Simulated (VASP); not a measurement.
## Native point defects of B2O

Which native defect is cheapest in B2O, and how does that change with the growth condition? The start is a cell from a database of measured crystal structures.

Program: VASP 6.6.1. Level of theory: PBEsol; plane waves and PAW (O, B), in the first sound run; inputs show where later runs differ. Results are calculated unless marked as measured.

### Step 1. The host crystal

The structure is trigonal, space group P-3m1 (No. 164). The conventional cell has a = 2.879 Å, b = 2.879 Å, c = 7.052 Å, α = 90.00°, β = 90.00°, γ = 120.00°. Nearest to O lie 3 B at 1.74 Å. Nearest to B lie 3 B at 1.69 Å. Nearest to B lie 1 B at 1.69 Å and 3 O at 1.74 Å. Farther neighbours and most contacts between anions are not listed.

Coordinates:

```cif
data_structure
_symmetry_space_group_name_H-M 'P-3m1'
_symmetry_Int_Tables_number 164
_cell_length_a 2.8790
_cell_length_b 2.8790
_cell_length_c 7.0520
_cell_angle_alpha 90.000
_cell_angle_beta 90.000
_cell_angle_gamma 120.000
_cell_volume 50.62
loop_
_atom_site_label
_atom_site_type_symbol
_atom_site_symmetry_multiplicity
_atom_site_Wyckoff_symbol
_atom_site_fract_x
_atom_site_fract_y
_atom_site_fract_z
_atom_site_occupancy
O1 O 2 d 0.33333 0.66667 0.69400 1
B1 B 2 d 0.33333 0.66667 0.97700 1
B2 B 2 c 0.00000 0.00000 0.62000 1
```

### Step 2. The host at zero pressure

The later steps need the crystal at this functional's own lattice; a raised cutoff keeps the stress reliable while the cell changes.

INCAR reads:

```
SYSTEM = B2O
PREC = Accurate
ENCUT = 520
EDIFF = 1E-06
NELM = 120
ISMEAR = 0
SIGMA = 0.05
LREAL = .FALSE.
ALGO = Normal
GGA = PS
NBANDS = 18
LORBIT = 11
LWAVE = .FALSE.
LCHARG = .FALSE.
KPAR = 8
IBRION = 2
NSW = 40
ISIF = 3
EDIFFG = -0.02
POTIM = 0.4
```

POSCAR reads:

```
B2O
1.0
    2.8790000000      0.0000000000      0.0000000000
   -1.4395000000      2.4932871375      0.0000000000
    0.0000000000      0.0000000000      7.0520000000
O B
2 4
Direct
    0.3333333333      0.6666666667      0.6940000000
    0.6666666667      0.3333333333      0.3060000000
    0.3333333333      0.6666666667      0.9770000000
    0.6666666667      0.3333333333      0.0230000000
    0.0000000000      0.0000000000      0.6200000000
    0.0000000000      0.0000000000      0.3800000000
```

KPOINTS reads:

```
Automatic mesh
0
Gamma
8 8 3
0 0 0
```

The projector-augmented-wave data sets are O and B (PBE family, release 64).

Run with:

```console
$ mpirun -np 8 vasp_std
```

Log:

```text
[banner, memory and clock lines left out]
running    8 mpi-ranks, on    1 nodes
 distrk:  each k-point on    1 cores,    8 groups
 distr:  one band on    1 cores,    1 groups

 POSCAR found type information on POSCAR O B
 POSCAR found :  2 types and       6 ions
|                                                                             |
|           W    W    AA    RRRRR   N    N  II  N    N   GGGG   !!!           |
|           W    W   A  A   R    R  NN   N  II  NN   N  G    G  !!!           |
|           W    W  A    A  R    R  N N  N  II  N N  N  G       !!!           |
|           W WW W  AAAAAA  RRRRR   N  N N  II  N  N N  G  GGG   !            |
|           WW  WW  A    A  R   R   N   NN  II  N   NN  G    G                |
|           W    W  A    A  R    R  N    N  II  N    N   GGGG   !!!           |
|                                                                             |
|     For optimal performance we recommend to set                             |
|       NCORE = 2 up to number-of-cores-per-socket                            |
|     NCORE specifies how many cores store one orbital (NPAR=cpu/NCORE).      |
|     This setting can greatly improve the performance of VASP for DFT.       |
|     The default, NCORE=1 might be grossly inefficient on modern             |
|     multi-core architectures or massively parallel machines. Do your        |
|     Unfortunately you need to use the default for GW and RPA                |
|     calculations (for HF NCORE is supported but not extensively tested      |
|     yet).                                                                   |
|                                                                             |

|                                                                             |
|               ----> ADVICE to this user running VASP <----                  |
|                                                                             |
|     You enforced a specific xc type in the INCAR file but a different       |
|     [... a line on the potential file left out ...]
|     I HOPE YOU KNOW WHAT YOU ARE DOING!                                     |
|                                                                             |

 LDA part: xc-table for (Slater+PW92), standard interpolation
 POSCAR, INCAR and KPOINTS ok, starting setup
 FFT: planning ... GRIDC
 FFT: planning ... GRID_SOFT
 FFT: planning ... GRID
 WAVECAR not read
 entering main loop
       N       E                     dE             d eps       ncg     rms          rms(c)
DAV:   1     0.755119310071E+02    0.75512E+02   -0.12470E+04   900   0.124E+03
DAV:   2    -0.390372422721E+02   -0.11455E+03   -0.11141E+03  1200   0.244E+02
DAV:   3    -0.436419917396E+02   -0.46047E+01   -0.45823E+01  1160   0.486E+01
DAV:   4    -0.436724050553E+02   -0.30413E-01   -0.30383E-01  1262   0.423E+00
DAV:   5    -0.436726070138E+02   -0.20196E-03   -0.20193E-03  1142   0.318E-01    0.907E+00
DAV:   6    -0.399506938888E+02    0.37219E+01   -0.73088E+00  1052   0.168E+01    0.445E+00
DAV:   7    -0.397058109457E+02    0.24488E+00   -0.29894E+00  1030   0.782E+00    0.207E+00
DAV:   8    -0.399623582616E+02   -0.25655E+00   -0.48115E+00  1028   0.875E+00    0.257E+00
DAV:   9    -0.396168161845E+02    0.34554E+00   -0.51069E-01  1018   0.416E+00    0.124E+00
DAV:  10    -0.395392092972E+02    0.77607E-01   -0.51573E-01  1072   0.316E+00    0.524E-01
DAV:  11    -0.395491805136E+02   -0.99712E-02   -0.18455E-01  1036   0.168E+00    0.693E-01
DAV:  12    -0.395324610971E+02    0.16719E-01   -0.68940E-02  1046   0.981E-01    0.522E-02
DAV:  13    -0.395325583434E+02   -0.97246E-04   -0.13003E-03  1064   0.237E-01    0.325E-02
DAV:  14    -0.395325644526E+02   -0.61093E-05   -0.26918E-05  1142   0.318E-02    0.250E-02
DAV:  15    -0.395325543021E+02    0.10151E-04   -0.13684E-04  1108   0.608E-02    0.127E-02
DAV:  16    -0.395325471971E+02    0.71050E-05   -0.35379E-05  1012   0.282E-02    0.246E-03
DAV:  17    -0.395325470266E+02    0.17049E-06   -0.87024E-07   520   0.677E-03
   1 F= -.39532547E+02 E0= -.39530999E+02  d E =-.395325E+02
 curvature:   0.00 expect dE= 0.000E+00 dE for cont linesearch  0.000E+00
 trial: gam= 0.00000 g(F)=  0.492E-02 g(S)=  0.134E+01 ort = 0.000E+00 (trialstep = 0.100E+01)
 search vector abs. value=  0.134E+01
 bond charge predicted
       N       E                     dE             d eps       ncg     rms          rms(c)
DAV:   1    -0.425947673903E+02   -0.30622E+01   -0.58736E+01   984   0.692E+01    0.116E+01
DAV:   2    -0.406610686198E+02    0.19337E+01   -0.11799E+01   978   0.258E+01    0.272E+00
DAV:   3    -0.404073386423E+02    0.25373E+00   -0.13914E+00  1040   0.858E+00    0.148E+00
DAV:   4    -0.403732095166E+02    0.34129E-01   -0.11513E-01   990   0.248E+00    0.833E-01
DAV:   5    -0.403621267870E+02    0.11083E-01   -0.33385E-02  1076   0.121E+00    0.280E-01
DAV:   6    -0.403607880499E+02    0.13387E-02   -0.10725E-02   996   0.697E-01    0.149E-01
DAV:   7    -0.403601755675E+02    0.61248E-03   -0.17328E-03   974   0.282E-01    0.258E-02
DAV:   8    -0.403601891740E+02   -0.13607E-04   -0.11403E-04  1066   0.799E-02    0.900E-03
DAV:   9    -0.403601889259E+02    0.24810E-06   -0.37224E-06  1022   0.151E-02
   2 F= -.40360189E+02 E0= -.40358294E+02  d E =-.827642E+00
[... from here on, the cycles between the ionic steps are left out ...]
   3 F= -.40374192E+02 E0= -.40372247E+02  d E =-.841645E+00
   4 F= -.40584105E+02 E0= -.40582892E+02  d E =-.209912E+00
   5 F= -.40695748E+02 E0= -.40694287E+02  d E =-.321556E+00
   6 F= -.40709745E+02 E0= -.40707126E+02  d E =-.335553E+00
   7 F= -.40777740E+02 E0= -.40776405E+02  d E =-.679945E-01
   8 F= -.40781392E+02 E0= -.40779690E+02  d E =-.716468E-01
   9 F= -.40830375E+02 E0= -.40828880E+02  d E =-.489830E-01
  10 F= -.40911556E+02 E0= -.40908395E+02  d E =-.130164E+00
  11 F= -.41008308E+02 E0= -.41006340E+02  d E =-.226916E+00
  12 F= -.41089945E+02 E0= -.41086643E+02  d E =-.816367E-01
  13 F= -.41157272E+02 E0= -.41154378E+02  d E =-.148963E+00
  14 F= -.41219652E+02 E0= -.41217700E+02  d E =-.623800E-01
  15 F= -.41239690E+02 E0= -.41237879E+02  d E =-.824184E-01
  16 F= -.41275935E+02 E0= -.41274756E+02  d E =-.362450E-01
  17 F= -.41284823E+02 E0= -.41283107E+02  d E =-.451329E-01
  18 F= -.41294412E+02 E0= -.41293571E+02  d E =-.547220E-01
  19 F= -.41318467E+02 E0= -.41317455E+02  d E =-.240553E-01
  20 F= -.41324663E+02 E0= -.41323835E+02  d E =-.302511E-01
  21 F= -.41324739E+02 E0= -.41323911E+02  d E =-.303270E-01
  22 F= -.41328045E+02 E0= -.41327217E+02  d E =-.330611E-02
  23 F= -.41328049E+02 E0= -.41327221E+02  d E =-.330982E-02
  24 F= -.41331328E+02 E0= -.41330500E+02  d E =-.327881E-02
  25 F= -.41334207E+02 E0= -.41333379E+02  d E =-.615770E-02
  26 F= -.41334292E+02 E0= -.41333464E+02  d E =-.624272E-02
  27 F= -.41336187E+02 E0= -.41335359E+02  d E =-.189522E-02
  28 F= -.41336187E+02 E0= -.41335359E+02  d E =-.189508E-02
  29 F= -.41336426E+02 E0= -.41335598E+02  d E =-.239428E-03
 trial-energy change:   -0.000239  1 .order   -0.000246   -0.000863    0.000371
 step:   0.8284(harm=  0.8368)  dis= 0.00242  next Energy=   -41.336483 (dE=-0.297E-03)
 bond charge predicted
       N       E                     dE             d eps       ncg     rms          rms(c)
DAV:   1    -0.413364755405E+02   -0.49300E-04   -0.15776E-02   900   0.967E-01    0.333E-02
DAV:   2    -0.413364864343E+02   -0.10894E-04   -0.30926E-04  1090   0.134E-01    0.149E-02
DAV:   3    -0.413364836025E+02    0.28318E-05   -0.11088E-05  1174   0.254E-02    0.711E-03
DAV:   4    -0.413364829780E+02    0.62451E-06   -0.17663E-06   620   0.107E-02
  30 F= -.41336483E+02 E0= -.41335655E+02  d E =-.296214E-03
 curvature:  -0.57 expect dE=-0.165E-04 dE for cont linesearch -0.228E-07
 trial: gam= 0.07096 g(F)=  0.239E-04 g(S)=  0.498E-05 ort =-0.627E-05 (trialstep = 0.112E+01)
 search vector abs. value=  0.329E-04
 reached required accuracy - stopping structural energy minimisation
```

Run time: 69 s. Hardware: 8 MPI ranks of Intel Xeon 6975P-C (Granite Rapids), shared host; peak memory 1.6 GiB.

Lines that name or quote the potential files are left out of all logs, and their timing lines are given in words.

Parts of OUTCAR (step 2):

```text
ion  position               nearest neighbor table
   1  0.333  0.667  0.694-   5 1.74   5 1.74   5 1.74   3 2.00
   2  0.667  0.333  0.306-   6 1.74   6 1.74   6 1.74   4 2.00
   3  0.333  0.667  0.977-   4 1.69   4 1.69   4 1.69   1 2.00
   4  0.667  0.333  0.023-   3 1.69   3 1.69   3 1.69   2 2.00
   5  0.000  0.000  0.620-   6 1.69   1 1.74   1 1.74   1 1.74
   6  0.000  0.000  0.380-   5 1.69   2 1.74   2 1.74   2 1.74

  LATTYP: Found a hexagonal cell.
 ALAT       =     2.8790000000
 C/A-ratio  =     2.4494616186

 Subroutine GETGRP returns: Found 12 space group operations
 (whereof 12 operations were pure point group operations)

The static configuration has the point symmetry D_3d.

 Found     25 irreducible k-points:

   k-points           NKPTS =     25   k-points in BZ     NKDIM =     25   number of bands    NBANDS=     18

   dimension x,y,z NGX =    24 NGY =   24 NGZ =   54
   dimension x,y,z NGXF=    48 NGYF=   48 NGZF=  108

   ENCUT  =  520.0 eV  38.22 Ry    6.18 a.u.   5.35  5.35 13.11*2*pi/ulx,y,z

   NELECT =      24.0000    total number of electrons

 k-points in reciprocal lattice and weights: Automatic mesh
   0.00000000  0.00000000  0.00000000       0.005
   0.12500000 -0.00000000  0.00000000       0.031
   0.25000000 -0.00000000  0.00000000       0.031
   0.37500000  0.00000000  0.00000000       0.031
   0.50000000 -0.00000000  0.00000000       0.016
   0.12500000  0.12500000  0.00000000       0.031
   0.25000000  0.12500000  0.00000000       0.062
   0.37500000  0.12500000  0.00000000       0.062
   0.25000000  0.25000000  0.00000000       0.031
[...]
0.25000000  0.25000000  0.33333333       0.062
   0.37500000  0.25000000  0.33333333       0.062

 average (electrostatic) potential at core
       1 -73.3419       2 -73.3419       3 -26.1095       4 -26.1095       5 -29.7639
       6 -29.7639

 E-fermi :   5.7747

 k-point     1 :       0.0000    0.0000    0.0000
  band No.  band energies     occupation
    ...
      7      -0.9212      2.00000
      8      -0.8202      2.00000
      9      -0.8202      2.00000
     10       1.6391      2.00000
     11       3.0350      2.00000
     12       9.1687      0.00000
     13       9.1687      0.00000
     14       9.2428      0.00000
     15       9.5332      0.00000
     16      10.8995      0.00000
    ...

 k-point     2 :       0.1250   -0.0000    0.0000
  band No.  band energies     occupation
    ...
      7      -1.6854      2.00000
      8      -1.3229      2.00000
      9      -1.0960      2.00000
     10       1.9429      2.00000
     11       3.2186      2.00000
     12       7.7282      0.00000
     13       8.3168      0.00000
     14       9.3288      0.00000
     15       9.9759      0.00000
     16      11.0931      0.00000
    ...

 k-point     3 :       0.2500   -0.0000    0.0000
  band No.  band energies     occupation
    ...
      8      -1.7473      2.00000
      9      -1.3666      2.00000
     10       2.6502      2.00000
     11       3.1715      2.00000
     12       4.9141      2.00000
     13       6.8657      0.00000
     14       8.4917      0.00000
     15      10.2890      0.00000
     16      11.4220      0.00000
     17      12.2628      0.00000
    ...

  Total       -0.0195183     -0.0195183      0.0035761     -0.0000000      0.0000000      0.0000000
  in kB       -0.6343737     -0.6343737      0.1162296     -0.0000000      0.0000000      0.0000000
  external PRESSURE =      -0.3841726 kB  Pullay stress =       0.0000000 kB

  energy-cutoff  :      520.00
  volume of cell :       49.30
      direct lattice vectors                 reciprocal lattice vectors
     2.557802372  0.000000000  0.000000000     0.390960619  0.225721219 -0.000000000
    -1.278901186  2.215121832  0.000000000    -0.000000000  0.451442438 -0.000000000
    -0.000000000  0.000000000  8.700451631    -0.000000000 -0.000000000  0.114936562

 POSITION                                       TOTAL-FORCE (eV/Angst)
 -----------------------------------------------------------------------------------
     -0.00000      1.47675      5.75789        -0.000000      0.000000      0.006683
      1.27890      0.73837      2.94256         0.000000     -0.000000     -0.006683
     -0.00000      1.47675      8.44260         0.000000     -0.000000     -0.010356
      1.27890      0.73837      0.25785        -0.000000      0.000000      0.010356
     -0.00000      0.00000      5.21827         0.000000     -0.000000     -0.012555
     -1.27890      2.21512      3.48218        -0.000000      0.000000      0.012555
 -----------------------------------------------------------------------------------
    total drift:                               -0.000000     -0.000000      0.000000

  FREE ENERGIE OF THE ION-ELECTRON SYSTEM (eV)
  ---------------------------------------------------
  free  energy   TOTEN  =       -41.3364829780 eV

  energy  without entropy=      -41.3348267043  energy(sigma->0) =      -41.33565484

 reached required accuracy - stopping structural energy minimisation

 total charge
# of ion       s       p       d       tot
------------------------------------------
    1        1.553   3.569   0.000   5.122
    2        1.553   3.569   0.000   5.122
    3        0.810   1.279   0.000   2.088
    4        0.810   1.279   0.000   2.088
    5        0.656   1.192   0.000   1.847
    6        0.656   1.192   0.000   1.847
--------------------------------------------------
tot          6.037  12.079   0.000  18.116

[... 3 further parts left out ...]
```

The k-mesh is coarse for a metal. The PAW data sets were made with PBE, which is usual practice but a small mismatch for other functionals. The run keeps the 12 symmetry operations of its start, so it cannot find a distortion of lower symmetry.

The steps of the relaxation (22 of 30):

```csv
step,energy less that of the first step (eV),largest force (eV/Å),pressure (GPa),volume (Å³)
1,0.0000,0.1659,-22.70,50.62
2,-0.8276,0.8634,0.97,43.88
4,-1.0516,0.6228,3.05,43.23
5,-1.1632,0.9334,-2.91,43.36
7,-1.2452,0.9447,2.92,42.85
8,-1.2488,1.0303,4.12,42.74
9,-1.2978,0.9926,5.25,42.81
11,-1.4758,0.5305,12.90,43.11
12,-1.5574,0.7115,9.65,44.16
13,-1.6247,1.0142,3.95,46.28
15,-1.7071,0.9087,-2.39,48.54
16,-1.7434,0.4788,-0.11,48.59
18,-1.7619,0.2679,3.66,48.69
19,-1.7859,0.1271,1.61,49.49
20,-1.7921,0.1808,0.29,50.02
22,-1.7955,0.2104,-0.81,50.15
23,-1.7955,0.2013,-0.78,50.15
24,-1.7988,0.1287,-0.67,49.97
26,-1.8017,0.1510,-0.44,49.58
27,-1.8036,0.0570,0.38,49.25
29,-1.8039,0.0415,-0.19,49.31
30,-1.8039,0.0126,-0.04,49.30
```

```csv
cell as run,before,after,change
a (Å),2.879,2.558,-11.2 %
b (Å),2.879,2.558,-11.2 %
c (Å),7.052,8.700,+23.4 %
volume (Å³/atom),8.44,8.22,-2.6 %
```

The atoms that moved most (Å, as changes of fractional coordinates times the final cell):

```csv
atom,dx,dy,dz,length
O2,0.000,0.000,0.280,0.280
O1,0.000,0.000,-0.280,0.280
B6,0.000,0.000,0.176,0.176
B5,0.000,0.000,-0.176,0.176
B3,0.000,0.000,-0.058,0.058
B4,0.000,0.000,0.058,0.058
```

Final coordinates:

```
O B
1.0
     2.55780    0.00000    0.00000
    -1.27890    2.21512    0.00000
     0.00000    0.00000    8.70045
O B
2 4
Direct
  0.33333 0.66667 0.66179
  0.66667 0.33333 0.33821
  0.33333 0.66667 0.97036
  0.66667 0.33333 0.02964
  0.00000 0.00000 0.59977
  0.00000 0.00000 0.40023
```

This step gave:

```yaml
electronic_cycles: 209
electrons: 24
free_energy_toten: -41.34 eV
energy_at_zero_smearing: -41.34 eV
fermi_energy: 5.775 eV
labelled_metallic_from_the_levels_on_this_mesh: yes
```

The run ended after 30 ionic steps, 1.804 eV below its first step, once forces and stress met EDIFFG = -0.02.

An edge changed by 23 % against the database cell. In a metal the coarse mesh may share the blame.

(Part 1 of 8 ends here.)

[Lines on the potential files, build, host, timing and source positions are cut from VASP's logs without a mark.]

[Logs are printed without paths, hosts, clocks, repeated set-up lines and the standing remarks that a program may print on its own settings, such as how far it seeks lower states.]

[Hosts, paths, dates, database ids (printed as entryN), source tags and the programs' standing remarks are cut or masked in the printed files.]

[In band tables of VASP the shares of atoms and orbitals are scaled to a sum of 1 inside the atoms' spheres.]

[Runs that stopped without an error message from VASP are left out.]
